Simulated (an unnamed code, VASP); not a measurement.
# CoSi2: VASP beside the unnamed code, part 2 of 2

Aim: how closely do two programs agree when they are given the same cell, functional and k mesh? The cell is taken from a series of runs on this material, whose earlier steps may have relaxed, scaled, displaced or heated it; both programs get it as it stands.

VASP 6.6.1 and the unnamed code.

So far: The starting structure; VASP: zone-centre phonons, PBEsol.

### Step 3. The unnamed code: zone-centre phonons, PBEsol

Level of this step: the unnamed code beside VASP: Kohn-Sham DFT, plane waves, PBEsol (unnamed code).

The unnamed code runs on its PAW soft_1 files.

The same cell, functional, mesh and smearing now go to the unnamed code, which takes its cutoff from its data sets.

Contents of input.yaml:

```yaml
crystal:
  lattice:
    - [0.0, 2.6363588144, 2.7094005234]
    - [2.6363588144, 0.0, 2.7094005234]
    - [2.6363588144, 2.6363588144, 0.0]
  atoms:
    - { symbol: Si, position: [0.25, 0.25, 0.25] }
    - { symbol: Si, position: [0.75, 0.75, 0.75] }
    - { symbol: Co, position: [0.0, 0.0, 0.0] }
kpoints:
  mp_grid: { grid: [16, 16, 16] }
hamiltonian:
  xc: pbesol
  pseudopotentials: { kind: paw, paw: { folder: soft_1 }, xc_functional: pbe }
scf:
  occupations: { method: methfessel_paxton, width: 0.2 }
output:
  eigenvalues: true
phonons:
  method: dfpt
```

Started as:

```sh
$ dft run input.yaml --threads 4 --pin off --max-ram 10240MiB --backend cpu --events-out ev --progress --plain --runs-dir out
```

Numbers of over 12 decimals in the logs are rounded to 6 here.

The program printed:

```text
zone centre: on kpoints.mp_grid the ground state, and the responses unless they are solved on pairs of k-points, stand on 621 of the mesh's 4096 k-points, reduced under 4 symmetry operations, with k and −k counted as one. Each operation leaves every solved displacement unchanged or reverses it
Engine: dft, x86_64-unknown-linux-gnu
Pseudopotentials: kind: paw
Pseudopotential: Si, paw, valence charge 4, recommended cutoff 420 eV (normal), soft_1/Si.paw
Pseudopotential: Co, paw, valence charge 17, recommended cutoff 420 eV (normal), soft_1/Co.paw
Functional definition: PBEsol
  exchange = pbesol_x
  correlation = pbesol_c
Crystal: 3 atoms, lattice volume = 37.663 Å³
Basis set: ecut = 420 eV, 733 PW (Γ), exchange–correlation on 54×54×54 points (8 copies of the dense FFT grid, shifted against one another)
Bands: 17, of which v1, the nominal top of the filled ones, is band 13 counted from 1 (12 counted from 0)
Symmetry: 16 space group operations
k-points: 621 of 4096 (irreducible under 4 space group operations, time reversal used)
Non-local potential: Si, projectors of the file, l = 0: 2, l = 1: 2, l = 2: 1
Non-local potential: Co, projectors of the file, l = 0: 3, l = 1: 2, l = 2: 3, l = 3: 1
PAW form: soft (Blöchl's): semilocal exchange-correlation on the pseudo side does not see the compensation charge
PAW frozen core: Si, regenerated for the run's functional, and the local potential with it (the file was generated under x = pbe(κ = 0.804, μ = 0.219515), c = pbe(β = 0.066725))
PAW frozen core: Co, regenerated for the run's functional, and the local potential with it (the file was generated under x = pbe(κ = 0.804, μ = 0.219515), c = pbe(β = 0.066725))
PAW one-centre angular grid: Si, 110 points (default); XC on 64 Gauss nodes
PAW one-centre angular grid: Co, 590 points (default); XC on 64 Gauss nodes
Initial density: superposition of atomic densities (chi_scale 0.1, normalization cell, long waves kept (reshape's long-wave potential 0.00 eV rms))
Initial wavefunctions: pseudopotential atomic-orbital guess
Functional: x = pbesol(κ = 0.804, μ = 0.123457), c = pbesol(β = 0.046)
SCF iter   1: F=—  HF=-6338.949077 eV  |F-HF|=—  |Δ(HF+E_count)|=         —  Δρ=1.38e-1  dr2=8.05e0  ethr=3.10e-3  ⟨swp⟩=5.1  Hψ=53676  notcnv=0
preconditioner: auto → Kerker (q_TF=auto, 2.548 Å⁻¹)  [metal: Δε(μ)=0.013 eV  Ē_g=8.863 eV  σ=0.200 eV  W_gap=0.05  n_scr=14 (ndim 8)  ℏωp=24.9 eV  f_vac=0.000  D(μ)=0.93/eV (n_scr^D=8)]
SCF iter   2: F=—  HF=-6338.208752 eV  |F-HF|=—  |Δ(HF+E_count)|=   7.40e-1  S|Δr|=    0.00e0  Δρ=5.93e-2  dr2=2.05e0  ethr=3.10e-3  ⟨swp⟩=2.6  Hψ=21779  notcnv=0  defer=113
SCF iter   3: F=—  HF=-6337.745107 eV  |F-HF|=—  |Δ(HF+E_count)|=   4.64e-1  S|Δr|=    0.00e0  Δρ=2.10e-2  dr2=2.31e-1  ethr=3.10e-3  ⟨swp⟩=2.1  Hψ=18324  notcnv=0  defer=113
SCF iter   4: F=—  HF=-6337.717229 eV  |F-HF|=—  |Δ(HF+E_count)|=   2.79e-2  S|Δr|=    0.00e0  Δρ=9.68e-3  dr2=2.56e-2  ethr=9.24e-4  ⟨swp⟩=1.2  Hψ=15581  notcnv=0  defer=110
SCF iter   5: F=—  HF=-6337.716383 eV  |F-HF|=—  |Δ(HF+E_count)|=   8.46e-4  S|Δr|=    0.00e0  Δρ=3.39e-3  dr2=5.54e-3  ethr=1.02e-4  ⟨swp⟩=1.1  Hψ=10832  notcnv=0  defer=105
SCF iter   6: F=—  HF=-6337.715631 eV  |F-HF|=—  |Δ(HF+E_count)|=   7.52e-4  S|Δr|=    0.00e0  Δρ=8.47e-4  dr2=4.56e-4  ethr=2.22e-5  ⟨swp⟩=1.0  Hψ=10540  notcnv=0  defer=105
SCF iter   7: F=—  HF=-6337.715620 eV  |F-HF|=—  |Δ(HF+E_count)|=   1.06e-5  S|Δr|=    0.00e0  Δρ=1.43e-4  dr2=1.28e-5  ethr=1.82e-6  ⟨swp⟩=2.2  Hψ=15696  notcnv=0  defer=105
SCF iter   8: F=—  HF=-6337.715619 eV  |F-HF|=—  |Δ(HF+E_count)|=   6.77e-7  S|Δr|=    0.00e0  Δρ=1.57e-5  dr2=1.58e-7  ethr=5.13e-8  ⟨swp⟩=2.1  Hψ=13161  notcnv=0  defer=105
SCF iter   9: F=—  HF=-6337.715621 eV  |F-HF|=—  |Δ(HF+E_count)|=   1.23e-6  S|Δr|=    0.00e0  Δρ=2.88e-6  dr2=2.69e-9  ethr=6.31e-10  ⟨swp⟩=2.0  Hψ=15359  notcnv=0  defer=105
SCF iter  10: F=—  HF=-6337.715621 eV  |F-HF|=—  |Δ(HF+E_count)|=  7.37e-11  S|Δr|=    0.00e0  Δρ=2.68e-7  dr2=1.33e-11  ethr=1.08e-11  ⟨swp⟩=2.4  Hψ=15461  notcnv=0  defer=105
SCF iter  11: F=-6337.715621 eV  HF=-6337.715621 eV  |F-HF|=1.82e-12  |Δ(HF+E_count)|=  2.73e-12  S|Δr|=    0.00e0  Δρ=7.70e-8  dr2=1.44e-12  ethr=1.00e-12  ⟨swp⟩=6.2  Hψ=45786  notcnv=0
SCF 1 converged in 11 iterations: F = -6337.715621 eV  dr2 = 1.44e-12
  greatest PAW one-centre occupation: 1.000 electrons in one spin orbital (limit 2), on the Co atom at site 2 (counted from 0), in its partial waves of l = 1
DFPT response loops at Γ: preconditioner auto → Kerker (q_TF=auto, 2.548 Å⁻¹) (partly filled bands, converged f_vac=0.000); β = 1.00, the filter's whole step (`scf.mixing.beta` (0.50) is not read by the response loops under this deck's `scf.mixing.preconditioner`; to damp them name `kerker` or `kerker_dos`, under which they read `scf.mixing.beta`, and type it under 1.00, their step now; both keys bind the ground state too); Broyden in place of MSR1
SCF converged after 11 iterations
Stability not checked: this state was not tested for a lower state beside it, because cold or Methfessel-Paxton smearing, or corrected tetrahedra, fill the levels in a way that the test cannot read (fill_not_monotonic; see scf.lower_state_search)
Free energy (F): -6337.715621 eV
Harris-Foulkes:  -6337.715621 eV  (|F-HF|=1.82e-12)
Internal energy: -6337.716286 eV  (E = F + TS)
E sigma→0 (E₀):  -6337.715787 eV
Entropy (-TS):   0.000665 eV (0.222 meV/atom)
Fermi energy:    13.072091 eV
--- Per-component energies (eV) ---
  E_band       = -278.896358
  E_kinetic    = 385.548279
  E_local      = -3888.131436  (includes V_loc(G=0)·N_el)
  E_nonlocal   = 481.065423
  E_hartree    = 1762.704320
  E_xc         = -208.669880
  E_vxc        = -220.998052  (∫ρ·V_xc dr)
  E_paw        = -2536.571857  (= ΣΔE_a)
  E_vpaw       = -561.789296  (= ΣTr[D̂ρ^β])
  E_aug_tail   = 0.000035  (compensation charges beyond the density's cutoff)
  E_ewald      = -2333.912712
  E_core_change = 0.251541  (= ΣΔE_core)
  E_smearing   = 0.000665  (= −TS)
  E_closure    = 0.000000  (closes the sum)
  Σ components = -6337.715621   (vs F -6337.715621, Δ=0.00e0)
--- Band table (eV; the first three rows and the last of 621) ---
  k-point 0: bands = [... 9 lower, 11.1846, 14.0642, 16.3043, 16.4889, 16.4889, 16.6122, 16.6122, 16.8573]
  k-point 1: bands = [... 9 lower, 11.1651, 14.1121, 15.3991, 15.9881, 15.9975, 17.1454, 17.1480, 17.7824]
  k-point 2: bands = [... 9 lower, 11.1150, 13.8167, 14.8885, 15.4127, 15.4534, 17.4355, 17.6517, 18.1391]
  k-point 620: bands = [... 9 lower, 11.0267, 11.0405, 11.0405, 11.7408, 14.9041, 16.0708, 21.6477, 22.9372]
--- Phonons (Γ-DFPT): 4 representative perturbations + reference, on 621 of 4096 k-points (Σ response iterations 12) ---
  k mesh reduced under 4 symmetry operations, with k and −k counted as one. Each operation leaves every solved displacement unchanged or reverses it
  ASR residual: 2.623e-5 → 0.000e0 eV/Å²; symmetrization residual: 9.723e-7 eV/Å²
  ASR residual per site (eV/Å²): 9.74e-6 9.74e-6 2.62e-5
  Γ frequencies (cm⁻¹): 0.00 0.00 0.00 317.94 339.23 340.21 340.21 349.63 349.63
  non-analytic LO–TO correction: not included (Born effective charges unavailable; polar crystals: no LO–TO splitting at Γ)
```

Run time: 1.8 min. Hardware: 4 threads of Intel Xeon at 2.50GHz (Skylake/Cascade Lake), shared host; peak memory 1.4 GiB.

Reading the cycles: dr2 is the Hartree energy of the density residual (eV), the measure of convergence; HF is the Harris–Foulkes estimate of the energy, which meets the free energy F at convergence.

### Step 4. Differences

Known differences besides the potentials themselves: the data sets hold 25 valence electrons in the unnamed code (on its PAW soft_1 files) and 17 in VASP; the cutoff is 420 eV in the unnamed code and 600 eV in VASP; the unnamed code makes its cores anew for this functional, VASP keeps those of its PBE data sets. Total energies have different zeros and are not compared.

Both answers:

```
                  quantity  unnamed  VASP  difference
     optical mode 1 (cm⁻¹)   317.9  318.7     -0.25 %
     optical mode 2 (cm⁻¹)   339.2  341.6     -0.71 %
optical mode 3 to 4 (cm⁻¹)   340.2  342.3     -0.60 %
optical mode 5 to 6 (cm⁻¹)   349.6  350.6     -0.26 %
```

Modes are paired by rising frequency, not by their patterns, so a pair may set unlike modes beside each other; they are those without the splitting of longitudinal modes.

### Step 5. Results

```yaml
r_m_s_difference_of_the_optical_zone_centre_modes_each_program_s_sorted_by_frequency_zone_centre_phonons_pbesol: 1.7 cm⁻¹
difference_in_optical_mode_2_zone_centre_phonons_pbesol: -0.7 %
```

**Reading.** The r.m.s. difference of the optical zone-centre modes, each program's sorted by frequency is 1.7 cm⁻¹ (zone-centre phonons, PBEsol). The data sets hold unlike numbers of valence electrons (25 in the unnamed code and 17 in VASP), so part of the differences may come from the potentials. Among the rows given in per cent, the largest difference of the zone-centre phonons, PBEsol pair is in optical mode 2, -0.7 %. Such differences can come from data sets, numerical settings and the points named under the comparisons, not from the functional's error against experiment.

[Lines on the potential files, build, host, timing and source positions are cut from VASP's logs without a mark.]

[Logs are printed without paths, hosts, clocks, repeated set-up lines and the standing remarks that a program may print on its own settings, such as how far it seeks lower states.]

[Hosts, paths, dates, database ids (printed as entryN), source tags and the programs' standing remarks are cut or masked in the printed files.]

[VASP runs that did not converge can be left out without a line of their own.]
